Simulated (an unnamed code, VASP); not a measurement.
# ZnSe (Stilleite) in two plane-wave programs, part 2 of 2

Aim: how closely do two programs agree when they are given the same cell, functional and k mesh? The cell is taken from a series of runs on this material, whose earlier steps may have relaxed, scaled, displaced or heated it; both programs get it as it stands.

VASP 6.6.1 and the unnamed code.

So far: The starting structure; the unnamed code: zone-centre phonons, PBE.

## Step 3: VASP: zone-centre phonons, PBE

Level of this step: PBE; plane waves and PAW (Zn, Se) (VASP).

The same cell, functional and mesh now go to VASP, with its own data sets.

Lines of VASP's logs that name or quote its potential files are left out.

The input, INCAR:

```
SYSTEM = ZnSe
PREC = Accurate
ENCUT = 500
EDIFF = 1E-08
NELM = 120
ISMEAR = 0
SIGMA = 0.01
LREAL = .FALSE.
ALGO = Normal
GGA = PE
NBANDS = 15
LORBIT = 11
LWAVE = .FALSE.
LCHARG = .FALSE.
ISIF = 2
IBRION = 8
LEPSILON = .TRUE.
LASPH = .TRUE.
GGA_COMPAT = .FALSE.
EFERMI = MIDGAP
KPAR = 2
```

The input, POSCAR:

```
ZnSe
1.0
    0.0000000000      2.9809670990      2.7327513662
    2.9809670990      0.0000000000      2.7327513662
    2.9809670990      2.9809670990      0.0000000000
Zn Se
1 1
Direct
    0.0000000000      0.0000000000      0.0000000000
    0.7500000000      0.7500000000      0.7500000000
```

The input, KPOINTS:

```
Automatic mesh
0
Gamma
12 12 12
0 0 0
```

The projector-augmented-wave data sets are Zn and Se (PBE family, release 64).

The run is started by

```console
$ mpirun -np 2 vasp_std
```

Numbers of over 12 decimals in the logs are rounded to 6 here.

Output:

```text
[banner, memory and clock lines left out]
running    2 mpi-ranks, on    1 nodes
 distrk:  each k-point on    1 cores,    2 groups
 distr:  one band on    1 cores,    1 groups

 POSCAR found type information on POSCAR ZnSe
 POSCAR found :  2 types and       2 ions
 LDA part: xc-table for (Slater+PW92), standard interpolation
 POSCAR, INCAR and KPOINTS ok, starting setup
 FFT: planning ... GRIDC
 FFT: planning ... GRID_SOFT
 FFT: planning ... GRID
 WAVECAR not read
 entering main loop
       N       E                     dE             d eps       ncg     rms          rms(c)
DAV:   1     0.858028196740E+02    0.85803E+02   -0.86309E+03  4890   0.130E+03
DAV:   2    -0.771579601181E+00   -0.86574E+02   -0.81697E+02  5492   0.253E+02
DAV:   3    -0.625354792072E+01   -0.54820E+01   -0.54580E+01  5926   0.627E+01
DAV:   4    -0.629965675469E+01   -0.46109E-01   -0.46103E-01  5856   0.628E+00
DAV:   5    -0.629989291045E+01   -0.23616E-03   -0.23615E-03  6171   0.403E-01    0.422E+00
DAV:   6    -0.602063914353E+01    0.27925E+00   -0.58033E-01  7256   0.241E+01    0.326E+00
DAV:   7    -0.600296438629E+01    0.17675E-01   -0.15500E-01  5527   0.360E+00    0.139E+00
DAV:   8    -0.600283023632E+01    0.13415E-03   -0.43581E-03  5839   0.609E-01    0.424E-01
DAV:   9    -0.600310459704E+01   -0.27436E-03   -0.10486E-03  5828   0.254E-01    0.695E-02
DAV:  10    -0.600319553764E+01   -0.90941E-04   -0.12779E-04  6178   0.970E-02    0.155E-02
DAV:  11    -0.600320633237E+01   -0.10795E-04   -0.23744E-05  5492   0.361E-02    0.504E-03
DAV:  12    -0.600320747254E+01   -0.11402E-05   -0.26012E-06  6297   0.149E-02    0.354E-03
DAV:  13    -0.600320754743E+01   -0.74886E-07   -0.68072E-07  5632   0.803E-03    0.770E-04
DAV:  14    -0.600320758836E+01   -0.40933E-07   -0.39600E-08  6199   0.342E-03    0.312E-04
DAV:  15    -0.600320760445E+01   -0.16094E-07   -0.50972E-09  4370   0.124E-03    0.116E-04
DAV:  16    -0.600320761618E+01   -0.11727E-07   -0.90394E-10  2837   0.294E-04    0.339E-05
DAV:  17    -0.600320761793E+01   -0.17512E-08   -0.91748E-11  2690   0.913E-05
   1 F= -.60032076E+01 E0= -.60032076E+01  d E =0.000000E+00
 Linear response reoptimize wavefunctions to high precision
DAV:   1    -0.600320761670E+01    0.12328E-08   -0.11347E-11  3271   0.413E-05
DAV:   2    -0.600320761670E+01    0.36380E-11   -0.15506E-12  2627   0.140E-05
 Linear response G [H, r] |phi>, progress :
  Direction:   1
       N       E                     dE             d eps       ncg     rms
RMM:   1    -0.495791425710E+02   -0.49579E+02    0.18476E+02  8138   0.669E+01
RMM:   2    -0.530046096248E+02   -0.34255E+01   -0.89510E+00  8330   0.212E+01
RMM:   3    -0.531297252524E+02   -0.12512E+00   -0.27036E-01  8717   0.422E+00
RMM:   4    -0.531401232693E+02   -0.10398E-01   -0.13558E-02  9247   0.818E-01
RMM:   5    -0.531405776813E+02   -0.45441E-03    0.15204E-03  9288   0.206E-01
RMM:   6    -0.531408103545E+02   -0.23267E-03    0.85183E-04  9441   0.552E-02
RMM:   7    -0.531408733897E+02   -0.63035E-04    0.37012E-04  9420   0.169E-02
RMM:   8    -0.531409003294E+02   -0.26940E-04    0.12138E-04  8033   0.544E-03
RMM:   9    -0.531409083116E+02   -0.79822E-05    0.53712E-05  7279   0.190E-03
RMM:  10    -0.531409113157E+02   -0.30041E-05    0.63470E-06  6628   0.778E-04
RMM:  11    -0.531409121660E+02   -0.85027E-06   -0.69414E-06  5953   0.385E-04
RMM:  12    -0.531409125568E+02   -0.39075E-06   -0.12096E-05  5407   0.265E-04
RMM:  13    -0.531409126614E+02   -0.10466E-06   -0.16631E-05  4744   0.216E-04
RMM:  14    -0.531409127301E+02   -0.68717E-07   -0.17509E-05  4264   0.206E-04
RMM:  15    -0.531409127611E+02   -0.30928E-07   -0.23212E-05  3807   0.202E-04
RMM:  16    -0.531409127658E+02   -0.47189E-08   -0.21935E-05  3502   0.203E-04
 Linear response G [H, r] |phi>, progress :
  Direction:   2
       N       E                     dE             d eps       ncg     rms
RMM:   1    -0.471016994335E+02   -0.47102E+02    0.19782E+02  8098   0.673E+01
RMM:   2    -0.507730933375E+02   -0.36714E+01   -0.79930E+00  8309   0.203E+01
RMM:   3    -0.508904877023E+02   -0.11739E+00   -0.21287E-01  8717   0.386E+00
RMM:   4    -0.508995134301E+02   -0.90257E-02   -0.10293E-02  9347   0.745E-01
RMM:   6    -0.509002399830E+02   -0.23617E-03    0.87983E-04  9533   0.490E-02
RMM:   7    -0.509003037114E+02   -0.63728E-04    0.37601E-04  9375   0.152E-02
RMM:   8    -0.509003306870E+02   -0.26976E-04    0.12156E-04  8027   0.484E-03
RMM:   9    -0.509003385496E+02   -0.78626E-05    0.45412E-05  7196   0.173E-03
RMM:  10    -0.509003415729E+02   -0.30233E-05    0.45532E-06  6659   0.686E-04
RMM:  11    -0.509003424805E+02   -0.90761E-06   -0.56883E-06  5916   0.348E-04
RMM:  12    -0.509003427792E+02   -0.29869E-06   -0.53392E-06  5443   0.232E-04
RMM:  13    -0.509003429212E+02   -0.14198E-06   -0.80686E-06  4873   0.194E-04
RMM:  14    -0.509003429365E+02   -0.15255E-07   -0.99336E-06  4346   0.180E-04
[...]
Linear response to external field, progress :
  Direction:   1
       N       E                     dE             d eps       ncg     rms          rms(c)
RMM:   1    -0.874709029352E+00   -0.87471E+00   -0.37664E+00 21070   0.356E+00
RMM:   2    -0.968303124907E+00   -0.93594E-01   -0.16440E-02 24983   0.705E-01    0.147E+00
[...]
RMM:   5    -0.978567987429E+00   -0.19220E-01   -0.14006E-03 14210   0.229E-01    0.354E-02
RMM:   6    -0.980106859373E+00   -0.15389E-02   -0.61483E-05 14072   0.456E-02    0.191E-02
RMM:   7    -0.981312064830E+00   -0.12052E-02   -0.19721E-05 14251   0.252E-02    0.166E-03
RMM:   8    -0.981387893642E+00   -0.75829E-04   -0.16467E-06 15046   0.365E-03    0.955E-04
RMM:   9    -0.981385765077E+00    0.21286E-05   -0.51145E-07 15045   0.145E-03    0.201E-04
RMM:  10    -0.981391048533E+00   -0.52835E-05   -0.17633E-07 14155   0.385E-04    0.445E-05
RMM:  11    -0.981386797945E+00    0.42506E-05   -0.62772E-08 11866   0.118E-04    0.159E-05
RMM:  12    -0.981386264817E+00    0.53313E-06   -0.23306E-08  8628   0.528E-05    0.234E-06
 change of polarisation eV/A/(eV/A) component  3 :     0.595     0.051     1.803
 dielectric tensor                  component  3 :     2.218     0.190     7.716
 Linear response DOF=           4
 Linear response progress:
  Degree of freedom:   1/  4
       N       E                     dE             d eps       ncg     rms          rms(c)
RMM:   1    -0.211907700039E+00   -0.21191E+00   -0.20909E-02 20039   0.191E+00
RMM:   2    -0.210499557746E+00    0.14081E-02   -0.21592E-03 22732   0.325E-01    0.781E-02
RMM:   3    -0.210164841989E+00    0.33472E-03   -0.28955E-05 25667   0.423E-02    0.474E-02
RMM:   4    -0.209701704148E+00    0.46314E-03   -0.19510E-05 26361   0.306E-02    0.262E-03
RMM:   5    -0.209707723615E+00   -0.60195E-05   -0.44931E-07 27752   0.432E-03    0.772E-04
RMM:   6    -0.209704044889E+00    0.36787E-05   -0.65515E-08 27811   0.142E-03    0.372E-04
RMM:   7    -0.209703244420E+00    0.80047E-06   -0.12798E-08 26734   0.619E-04    0.469E-05
RMM:   8    -0.209703328694E+00   -0.84274E-07   -0.49133E-10 28559   0.110E-04    0.252E-05
RMM:   9    -0.209703485092E+00   -0.15640E-06    0.33651E-11 27375   0.625E-05    0.481E-06
RMM:  10    -0.209703482408E+00    0.26836E-08    0.60891E-11 27702   0.114E-05    0.311E-06
 first order change of Fermi-energy  -0.13421E-04
 force on displaced ion       1 direction 1 :  -4.495   0.000   0.000
 Born effective charge ion    1 direction 1 :   2.269   0.000   0.000
 Linear response progress:
  Degree of freedom:   2/  4
       N       E                     dE             d eps       ncg     rms          rms(c)
RMM:   1    -0.211421595835E+00   -0.21142E+00   -0.18541E-02 11772   0.192E+00
RMM:   2    -0.210185826149E+00    0.12358E-02   -0.18711E-03 13270   0.306E-01    0.735E-02
RMM:   3    -0.209837848688E+00    0.34798E-03   -0.26758E-05 14958   0.397E-02    0.448E-02
RMM:   4    -0.209354656025E+00    0.48319E-03   -0.22498E-05 14865   0.323E-02    0.282E-03
RMM:   5    -0.209359140062E+00   -0.44840E-05   -0.75938E-07 16120   0.574E-03    0.747E-04
RMM:   6    -0.209352607840E+00    0.65322E-05   -0.57084E-08 16211   0.142E-03    0.470E-04
RMM:   7    -0.209353021824E+00   -0.41398E-06   -0.18157E-08 15565   0.741E-04    0.501E-05
RMM:   8    -0.209353097970E+00   -0.76146E-07   -0.82761E-10 16641   0.123E-04    0.291E-05
RMM:   9    -0.209353205614E+00   -0.10764E-06    0.41765E-10 16064   0.718E-05    0.623E-06
RMM:  10    -0.209353232064E+00   -0.26450E-07    0.54910E-11 16667   0.150E-05    0.274E-06
RMM:  11    -0.209353261595E+00   -0.29530E-07    0.42668E-11 15590   0.941E-06    0.552E-07
RMM:  12    -0.209353258994E+00    0.26011E-08   -0.34503E-11 13827   0.283E-06    0.210E-07
 first order change of Fermi-energy  -0.73280E-04
 force on displaced ion       1 direction 3 :   0.000   0.000  -4.429
 Born effective charge ion    1 direction 3 :   0.000   0.000   1.975
 Linear response progress:
  Degree of freedom:   3/  4
       N       E                     dE             d eps       ncg     rms          rms(c)
RMM:   1    -0.827085778980E-01   -0.82709E-01    0.10771E-01 34850   0.162E+00
RMM:   2    -0.823050945490E-01    0.40348E-03   -0.28485E-03 22164   0.433E-01    0.107E-01
RMM:   3    -0.825339017730E-01   -0.22881E-03   -0.13105E-04 25091   0.890E-02    0.595E-02
RMM:   4    -0.829487140483E-01   -0.41481E-03   -0.44630E-05 25356   0.469E-02    0.762E-03
RMM:   5    -0.829657694332E-01   -0.17055E-04   -0.15756E-06 25284   0.922E-03    0.410E-03
RMM:   6    -0.829576564463E-01    0.81130E-05   -0.12638E-07 25213   0.259E-03    0.160E-03
RMM:   7    -0.829563789576E-01    0.12775E-05   -0.50969E-08 24665   0.113E-03    0.240E-04
RMM:   8    -0.829587110153E-01   -0.23321E-05   -0.40494E-09 26016   0.275E-04    0.574E-05
RMM:   9    -0.829585708917E-01    0.14012E-06   -0.11655E-09 24395   0.142E-04    0.979E-06
RMM:  10    -0.829585050356E-01    0.65856E-07   -0.60953E-10 26351   0.251E-05    0.741E-06
RMM:  11    -0.829585385200E-01   -0.33484E-07   -0.10012E-09 24775   0.128E-05    0.222E-06
RMM:  12    -0.829585447698E-01   -0.62498E-08   -0.10353E-09 18721   0.427E-06    0.265E-07
 first order change of Fermi-energy   0.13687E-03
 force on displaced ion       2 direction 1 :  -4.467  -0.000   0.000
 Born effective charge ion    2 direction 1 :  -2.274   0.000   0.000
 Linear response progress:
  Degree of freedom:   4/  4
       N       E                     dE             d eps       ncg     rms          rms(c)
RMM:   1    -0.826221274379E-01   -0.82622E-01    0.99145E-02 20032   0.159E+00
RMM:   2    -0.820678088512E-01    0.55432E-03   -0.29325E-03 13255   0.427E-01    0.996E-02
RMM:   3    -0.822523120432E-01   -0.18450E-03   -0.11915E-04 14560   0.834E-02    0.560E-02
RMM:   4    -0.826231201499E-01   -0.37081E-03   -0.33474E-05 14563   0.414E-02    0.704E-03
RMM:   5    -0.826481242134E-01   -0.25004E-04   -0.10356E-06 14839   0.704E-03    0.387E-03
RMM:   6    -0.826408186648E-01    0.73055E-05   -0.15196E-07 14550   0.233E-03    0.722E-04
RMM:   7    -0.826402253905E-01    0.59327E-06   -0.18702E-08 14718   0.679E-04    0.160E-04
RMM:   8    -0.826418806177E-01   -0.16552E-05    0.26968E-09 14758   0.183E-04    0.472E-05
RMM:   9    -0.826417310746E-01    0.14954E-06    0.56650E-09 14471   0.112E-04    0.772E-06
RMM:  10    -0.826416994477E-01    0.31627E-07    0.59917E-09 14504   0.144E-05    0.694E-06
RMM:  11    -0.826417282160E-01   -0.28768E-07    0.50184E-09 13619   0.983E-06    0.185E-06
RMM:  12    -0.826417353203E-01   -0.71043E-08    0.52617E-09 10546   0.274E-06    0.281E-07
 first order change of Fermi-energy   0.78062E-03
 force on displaced ion       2 direction 3 :   0.000   0.000  -4.393
 Born effective charge ion    2 direction 3 :   0.000   0.000  -1.982
 Born effective charges drift removed
 Linear response finished
```

Parts of OUTCAR (step 3):

```text
ion  position               nearest neighbor table
   1  0.000  0.000  0.000-   2 2.51   2 2.51   2 2.51   2 2.51
   2  0.750  0.750  0.750-   1 2.51   1 2.51   1 2.51   1 2.51

  LATTYP: Found a body centered tetragonal cell.
 ALAT       =     4.2157241004
 C/A-ratio  =     1.2964564574

 Subroutine GETGRP returns: Found  8 space group operations
 (whereof  8 operations were pure point group operations)

The static configuration has the point symmetry D_2d.

 Found    163 irreducible k-points:

   k-points           NKPTS =    163   k-points in BZ     NKDIM =    163   number of bands    NBANDS=     15

   dimension x,y,z NGX =    30 NGY =   30 NGZ =   32
   dimension x,y,z NGXF=    60 NGYF=   60 NGZF=   64

   ENCUT  =  500.0 eV  36.75 Ry    6.06 a.u.   7.37  7.37  7.69*2*pi/ulx,y,z

   NELECT =      18.0000    total number of electrons

 k-points in reciprocal lattice and weights: Automatic mesh
   0.00000000  0.00000000  0.00000000       0.001
   0.08333333 -0.00000000  0.00000000       0.005
   0.16666667 -0.00000000  0.00000000       0.005
   0.25000000  0.00000000  0.00000000       0.005
   0.33333333  0.00000000  0.00000000       0.005
   0.41666667 -0.00000000  0.00000000       0.005
   0.50000000  0.00000000  0.00000000       0.002
   0.08333333  0.08333333  0.00000000       0.001
   0.16666667  0.08333333  0.00000000       0.005
[...]
-0.33333333  0.16666667  0.50000000       0.002
  -0.25000000  0.25000000  0.50000000       0.001

 average (electrostatic) potential at core
       1 -37.4959       2 -56.3731

  Total       -0.7380878     -0.7380878      0.0490153      0.0000000     -0.0000000      0.0000000
  in kB      -24.3486067    -24.3486067      1.6169545      0.0000000     -0.0000000      0.0000000
  external PRESSURE =     -15.6934197 kB  Pullay stress =       0.0000000 kB

  energy-cutoff  :      500.00
  volume of cell :       48.57
      direct lattice vectors                 reciprocal lattice vectors
     0.000000000  2.980967099  2.732751366    -0.167730801  0.167730801  0.182965785
     2.980967099  0.000000000  2.732751366     0.167730801 -0.167730801  0.182965785
     2.980967099  2.980967099  0.000000000     0.167730801  0.167730801 -0.182965785

 POSITION                                       TOTAL-FORCE (eV/Angst)
 -----------------------------------------------------------------------------------
      0.00000      0.00000      0.00000         0.000000      0.000000      0.000000
      4.47145      4.47145      4.09913        -0.000000     -0.000000      0.000000
 -----------------------------------------------------------------------------------
    total drift:                               -0.000004     -0.000004     -0.000005

 MACROSCOPIC STATIC DIELECTRIC TENSOR (including local field effects in DFT)
 ------------------------------------------------------
           7.803492    -0.000000     0.000000
          -0.000000     7.803492    -0.000000
           0.000000     0.000000     7.716104
 ------------------------------------------------------

 PIEZOELECTRIC TENSOR (including local field effects)  for field in x, y, z        (C/m^2)
          XX          YY          ZZ          XY          YZ          ZX
  --------------------------------------------------------------------------------
  x     0.00000     0.00000     0.00000     0.00000     0.69585     0.00000
  y     0.00000     0.00000     0.00000     0.00000     0.00000     0.69585
  z     0.00000     0.00000     0.00000     0.80185     0.00000     0.00000

 BORN EFFECTIVE CHARGES (including local field effects) (in |e|, cummulative output)
 ---------------------------------------------------------------------------------
 ion    1
    1     2.27228     0.00000     0.00000
    2     0.00000     2.27228     0.00000
    3     0.00000     0.00000     1.97831
 ion    2
    1    -2.27228     0.00000     0.00000
    2    -0.00000    -2.27228     0.00000
    3     0.00000     0.00000    -1.97831

 Eigenvectors and eigenvalues of the dynamical matrix
 ----------------------------------------------------

   1 f  =    5.534228 THz    34.772579 2PiTHz  184.601970 cm-1    22.887717 meV
             X         Y         Z           dx          dy          dz
      0.000000  0.000000  0.000000     0.000000   -0.740616    0.000000
      4.471451  4.471451  4.099127     0.000000    0.671928    0.000000

   2 f  =    5.534228 THz    34.772579 2PiTHz  184.601970 cm-1    22.887717 meV
             X         Y         Z           dx          dy          dz
      0.000000  0.000000  0.000000    -0.740616   -0.000000    0.000000
      4.471451  4.471451  4.099127     0.671928    0.000000    0.000000

   3 f  =    5.491178 THz    34.502089 2PiTHz  183.165981 cm-1    22.709677 meV
             X         Y         Z           dx          dy          dz
      0.000000  0.000000  0.000000     0.000000    0.000000    0.740974
      4.471451  4.471451  4.099127     0.000000    0.000000   -0.671534

   4 f/i=    0.008388 THz     0.052701 2PiTHz    0.279779 cm-1     0.034688 meV
             X         Y         Z           dx          dy          dz
      0.000000  0.000000  0.000000    -0.395998   -0.542838    0.000000
      4.471451  4.471451  4.099127    -0.436479   -0.598330    0.000000

   5 f/i=    0.008388 THz     0.052701 2PiTHz    0.279779 cm-1     0.034688 meV
             X         Y         Z           dx          dy          dz
      0.000000  0.000000  0.000000     0.542838   -0.395998    0.000000
      4.471451  4.471451  4.099127     0.598330   -0.436479    0.000000

   6 f/i=    0.011243 THz     0.070641 2PiTHz    0.375023 cm-1     0.046497 meV
             X         Y         Z           dx          dy          dz
      0.000000  0.000000  0.000000     0.000000    0.000000   -0.671534
      4.471451  4.471451  4.099127     0.000000    0.000000   -0.740974

 MACROSCOPIC STATIC DIELECTRIC TENSOR IONIC CONTRIBUTION
 ------------------------------------------------------
           4.292950     0.000000     0.000000
           0.000000     4.292950     0.000000
           0.000000     0.000000     3.305546
 ------------------------------------------------------

 ELASTIC MODULI CONTR FROM IONIC RELAXATION (kBar)
 Direction    XX          YY          ZZ          XY          YZ          ZX
 --------------------------------------------------------------------------------
 XX           0.0000      0.0000      0.0000      0.0000      0.0000      0.0000
 YY           0.0000      0.0000      0.0000      0.0000      0.0000      0.0000
 ZZ           0.0000      0.0000      0.0000      0.0000      0.0000      0.0000
 XY           0.0000      0.0000      0.0000    -81.3723      0.0000      0.0000
 YZ           0.0000      0.0000      0.0000      0.0000    -97.2586      0.0000
 ZX           0.0000      0.0000      0.0000      0.0000      0.0000    -86.0513
 --------------------------------------------------------------------------------

 PIEZOELECTRIC TENSOR IONIC CONTR  for field in x, y, z        (C/m^2)
          XX          YY          ZZ          XY          YZ          ZX
  --------------------------------------------------------------------------------
  x     0.00000     0.00000     0.00000     0.00000    -0.60801     0.00000
  y     0.00000     0.00000     0.00000     0.00000    -0.00000    -0.57191
  z     0.00000     0.00000     0.00000    -0.48801     0.00000     0.00000
```

With a direct gap this small, the dielectric response converges slowly with the mesh, so tensor and charges are uncertain; a mesh that holds the point of the least gap tends to give too large a tensor.

## Step 4: Differences

Known differences besides the potentials themselves: fixed occupations in the unnamed code, narrow Gaussian smearing in VASP; VASP's response is taken on the typed mesh, the unnamed code refines its own for the field response alone; the data sets hold 28 valence electrons in the unnamed code (on its PAW soft_1 files) and 18 in VASP; the cutoff is 420 eV in the unnamed code and 500 eV in VASP. Total energies have different zeros and are not compared.

Compared:

```csv
quantity,unnamed code,VASP,difference
ε∞ xx,7.68,7.80,-1.52 %
ε∞ yy,7.68,7.80,-1.52 %
ε∞ zz,7.41,7.72,-3.91 %
Born charge of Zn1 (mean of the diagonal) (e),2.16,2.17,-0.01
Born charge of Se2 (mean of the diagonal) (e),-2.16,-2.17,+0.01
optical mode 1 (cm⁻¹),181.2,183.2,-1.10 %
optical mode 2 to 3 (cm⁻¹),182.7,184.6,-1.06 %
```

Modes are paired by rising frequency, not by their patterns, so a pair may set unlike modes beside each other; they are those without the splitting of longitudinal modes.

## Step 5: What came out

```json
{
  "r.m.s. difference of the optical zone-centre modes, each program's sorted by frequency (zone-centre phonons, PBE)": "2.0 cm⁻¹",
  "difference in ε∞ zz (zone-centre phonons, PBE)": "-3.9 %"
}
```

The r.m.s. difference of the optical zone-centre modes, each program's sorted by frequency is 2.0 cm⁻¹ (zone-centre phonons, PBE). The data sets hold unlike numbers of valence electrons (28 in the unnamed code and 18 in VASP), so part of the differences may come from the potentials. Among the rows given in per cent, the largest difference of the zone-centre phonons, PBE pair is in ε∞ zz, -3.9 %. Such differences can come from data sets, numerical settings and the points named under the comparisons, not from the functional's error against experiment.

[Lines on the potential files, build, host, timing and source positions are cut from VASP's logs without a mark.]

[Logs are printed without paths, hosts, clocks, repeated set-up lines and the standing remarks that a program may print on its own settings, such as how far it seeks lower states.]

[Hosts, paths, dates, database ids (printed as entryN), source tags and the programs' standing remarks are cut or masked in the printed files.]

[VASP runs that did not converge can be left out without a line of their own.]
